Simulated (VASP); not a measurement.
# TaCuN2 (R-3m) in VASP: a series of runs, part 2 of 3

VASP 6.6.1.

## (3) Single point, PBEsol

This run uses another cell than the first one, of 11.39 Å³/atom.

File INCAR:

```
SYSTEM = TaCuN2
  PREC = Accurate
  ENCUT = 520
  EDIFF = 1E-7
  ISMEAR = -1
  SIGMA = 0.05
  LREAL = .FALSE.
  LASPH = .TRUE.
  NELM = 80
  ALGO = Normal
  ISIF = 2
  LWAVE = .FALSE.
  LCHARG = .TRUE.
  GGA = PS
  LELF = .TRUE.
  LVHAR = .TRUE.
  NBANDS = 24
```

File KPOINTS:

```
regular mesh
0
G
  8 8 8
  0 0 0
```

File POSCAR:

```
TaCuN2
1.0
    1.5250192795      0.8804749385      5.6533378925
   -1.5250192795      0.8804749385      5.6533378925
    0.0000000000     -1.7609401511      5.6533378925
Ta Cu N
1 1 2
Direct
    0.5000000000      0.5000000000      0.5000000000
    0.0000000000      0.0000000000      0.0000000000
    0.1190000000      0.1190000000      0.1190000000
    0.8810000000      0.8810000000      0.8810000000
```

Potentials or basis: VASP PAW PBE potentials, release 64 (Ta_pv, Cu, N).

On the command line:

```console
$ cat potpaw_PBE.64/Ta_pv/POTCAR potpaw_PBE.64/Cu/POTCAR potpaw_PBE.64/N/POTCAR > POTCAR
$ mpirun -np 1 vasp_std > vasp.out
```

OUTCAR:

```text
SYSTEM = TaCuN2
   PREC = Accurate
   ENCUT = 520
   EDIFF = 1E-7
   ISMEAR = -1
   LREAL = .FALSE.
   LASPH = .TRUE.
   NELM = 80
   ISIF = 2
   GGA = PS

 ion  position               nearest neighbor table
   1  0.500  0.500  0.500-   3 1.94   3 1.94   4 1.94   4 1.94   3 1.94   4 1.94
   2  0.000  0.000  0.000-   3 2.02   4 2.02
   3  0.119  0.119  0.119-   1 1.94   1 1.94   1 1.94   2 2.02
   4  0.881  0.881  0.881-   1 1.94   1 1.94   1 1.94   2 2.02

  LATTYP: Found a trigonal (rhomboedric) cell.
 ALAT       =     5.9212455824
 COS(alpha) =     0.8673352277

  Lattice vectors:

 A1 = (   1.5250192795,   0.8804749385,   5.6533378925)
 A2 = (  -1.5250192795,   0.8804749385,   5.6533378925)
 A3 = (   0.0000000000,  -1.7609401511,   5.6533378925)

Analysis of symmetry for initial positions (statically):
=====================================================================
 Subroutine PRICEL returns:
 Original cell was already a primitive cell.

[... 166 lines left out ...]
  ---------------------------------------------------
  ext. energy  EPLUGINS =         0.00000000
  ---------------------------------------------------
  free energy    TOTEN  =       -34.15213050 eV

  energy without entropy =      -34.15212535  energy(sigma->0) =      -34.15212792

 E-fermi :   6.1190     XC(G=0): -12.1168

 val. band max:        5.7304971810   @ k =   0.5000   0.5000   0.5000
 cond. band min:       6.5586976202   @ k =  -0.3750  -0.3750   0.2500
 fundamental gap:      0.8282004391
 Fermi energy:         6.1189970031

 k-point     1 :       0.0000    0.0000    0.0000
  band No.  band energies     occupation
      1     -29.0690      2.00000
      2     -28.7045      2.00000
      3     -28.7045      2.00000
      4     -11.6975      2.00000
      5      -7.0613      2.00000
      6      -2.1797      2.00000
[... 637 lines left out ...]
     23      16.1204      0.00000
     24      17.2583      0.00000

 [... further k-points ...]
[... 5 lines left out ...]
  --------------------------------------------------------------------------------------
  -------------------------------------------------------------------------------------
  Total       16.5341757     16.5342284      6.2339837      0.0000000      0.0000036      0.0000000
  in kB      581.6292009    581.6310571    219.2952976      0.0000000      0.0001258      0.0000000
  external PRESSURE =     460.8518519 kB  Pullay stress =       0.0000000 kB

 VOLUME and BASIS-vectors are now :
 -----------------------------------------------------------------------------
  energy-cutoff  :      520.00
  volume of cell :       45.55
      direct lattice vectors                 reciprocal lattice vectors
     1.525019279  0.880474939  5.653337892     0.327864707  0.189292475  0.058962108
    -1.525019279  0.880474939  5.653337892    -0.327864707  0.189292475  0.058962108
     0.000000000 -1.760940151  5.653337892     0.000000000 -0.378584950  0.058962434

 POSITION                                       TOTAL-FORCE (eV/Angst)
 -----------------------------------------------------------------------------------
      0.00000      0.00000      8.48001         0.000000     -0.000000      0.000000
      0.00000      0.00000      0.00000        -0.000000     -0.000000      0.000000
      0.00000      0.00000      2.01824        -0.000000     -0.000005     -8.505053
      0.00000      0.00001     14.94177        -0.000000      0.000005      8.505053
 -----------------------------------------------------------------------------------
    total drift:                               -0.000000     -0.000000      0.000000

  FREE ENERGIE OF THE ION-ELECTRON SYSTEM (eV)
  ---------------------------------------------------
  free  energy   TOTEN  =       -34.1521304987 eV

  energy  without entropy=      -34.1521253458  energy(sigma->0) =      -34.15212792
```

OSZICAR:

```text
N       E                     dE             d eps       ncg     rms          rms(c)
DAV:   1     0.269195574429E+03    0.26920E+03   -0.16513E+04  3296   0.172E+03
DAV:   2    -0.200210774940E+02   -0.28922E+03   -0.26647E+03  3408   0.413E+02
DAV:   3    -0.430462013676E+02   -0.23025E+02   -0.21802E+02  4048   0.114E+02
DAV:   4    -0.438159328345E+02   -0.76973E+00   -0.76662E+00  3800   0.216E+01
DAV:   5    -0.438447763317E+02   -0.28843E-01   -0.28830E-01  4240   0.414E+00    0.474E+01
DAV:   6    -0.427793230152E+02    0.10655E+01   -0.98620E+01  4520   0.168E+02    0.250E+01
DAV:   7    -0.340990475250E+02    0.86803E+01   -0.30616E+01  3952   0.112E+02    0.129E+01
DAV:   8    -0.345940429407E+02   -0.49500E+00   -0.42489E+00  5088   0.428E+01    0.635E+00
DAV:   9    -0.345693784284E+02    0.24665E-01   -0.44711E+00  4424   0.566E+01    0.462E+00
DAV:  10    -0.341671679058E+02    0.40221E+00   -0.85254E-01  4016   0.301E+01    0.106E+00
DAV:  11    -0.341519847573E+02    0.15183E-01   -0.80292E-02  4976   0.623E+00    0.272E-01
DAV:  12    -0.341521513568E+02   -0.16660E-03   -0.10564E-02  4920   0.131E+00    0.815E-02
DAV:  13    -0.341521401629E+02    0.11194E-04   -0.58888E-04  4504   0.228E-01    0.396E-02
DAV:  14    -0.341521454956E+02   -0.53326E-05   -0.59833E-05  4424   0.880E-02    0.320E-02
DAV:  15    -0.341521313746E+02    0.14121E-04   -0.29733E-05  4216   0.147E-01    0.851E-03
DAV:  16    -0.341521308840E+02    0.49068E-06   -0.65398E-06  4936   0.593E-02    0.463E-03
DAV:  17    -0.341521304906E+02    0.39331E-06   -0.10438E-06  3720   0.244E-02    0.122E-03
DAV:  18    -0.341521304987E+02   -0.80945E-08   -0.13463E-07  2536   0.566E-03
   1 F= -.34152130E+02 E0= -.34152128E+02  d E =-.515295E-05
```

stdout:

```text
POSCAR found type information on POSCAR TaCuN
 POSCAR found :  3 types and       4 ions
 scaLAPACK will be used
 -----------------------------------------------------------------------------
|                                                                             |
|                                                                             |
|     You enforced a specific xc type in the INCAR file but a different       |
|     I HOPE YOU KNOW WHAT YOU ARE DOING!                                     |
|                                                                             |
 -----------------------------------------------------------------------------

 LDA part: xc-table for (Slater+PW92), standard interpolation
 POSCAR, INCAR and KPOINTS ok, starting setup
 FFT: planning ... GRIDC
 FFT: planning ... GRID_SOFT
 FFT: planning ... GRID
 WAVECAR not read
 entering main loop
```

Run time: 2.8 min. Hardware: 1 thread of Intel Xeon 6975P-C (Granite Rapids), shared host; peak memory 0.36 GiB.

Results:

```
Free energy            : -34.1521 eV
Pressure               : 46.1 GPa
Largest force          : 8.505 eV/Å
Band gap on the k mesh : 0.83 eV (least direct gap 1.38 eV)
```

Forces on the atoms (eV/Å):
```
Ta   0.000  0.000  0.000
Cu   0.000  0.000  0.000
N    0.000  0.000 -8.505
N    0.000  0.000  8.505
```

Stress tensor (GPa, compression positive):
```
58.16  0.00  0.00
 0.00 58.16  0.00
 0.00  0.00 21.93
```

Caveat: the cell stands under pressure; the PAW data sets were made with another functional, which shifts forces and pressure a little; spin-orbit coupling is left out, which moves the levels of the heavy elements. A k mesh can miss the band edges.

(Part 2 of 3 ends here.)
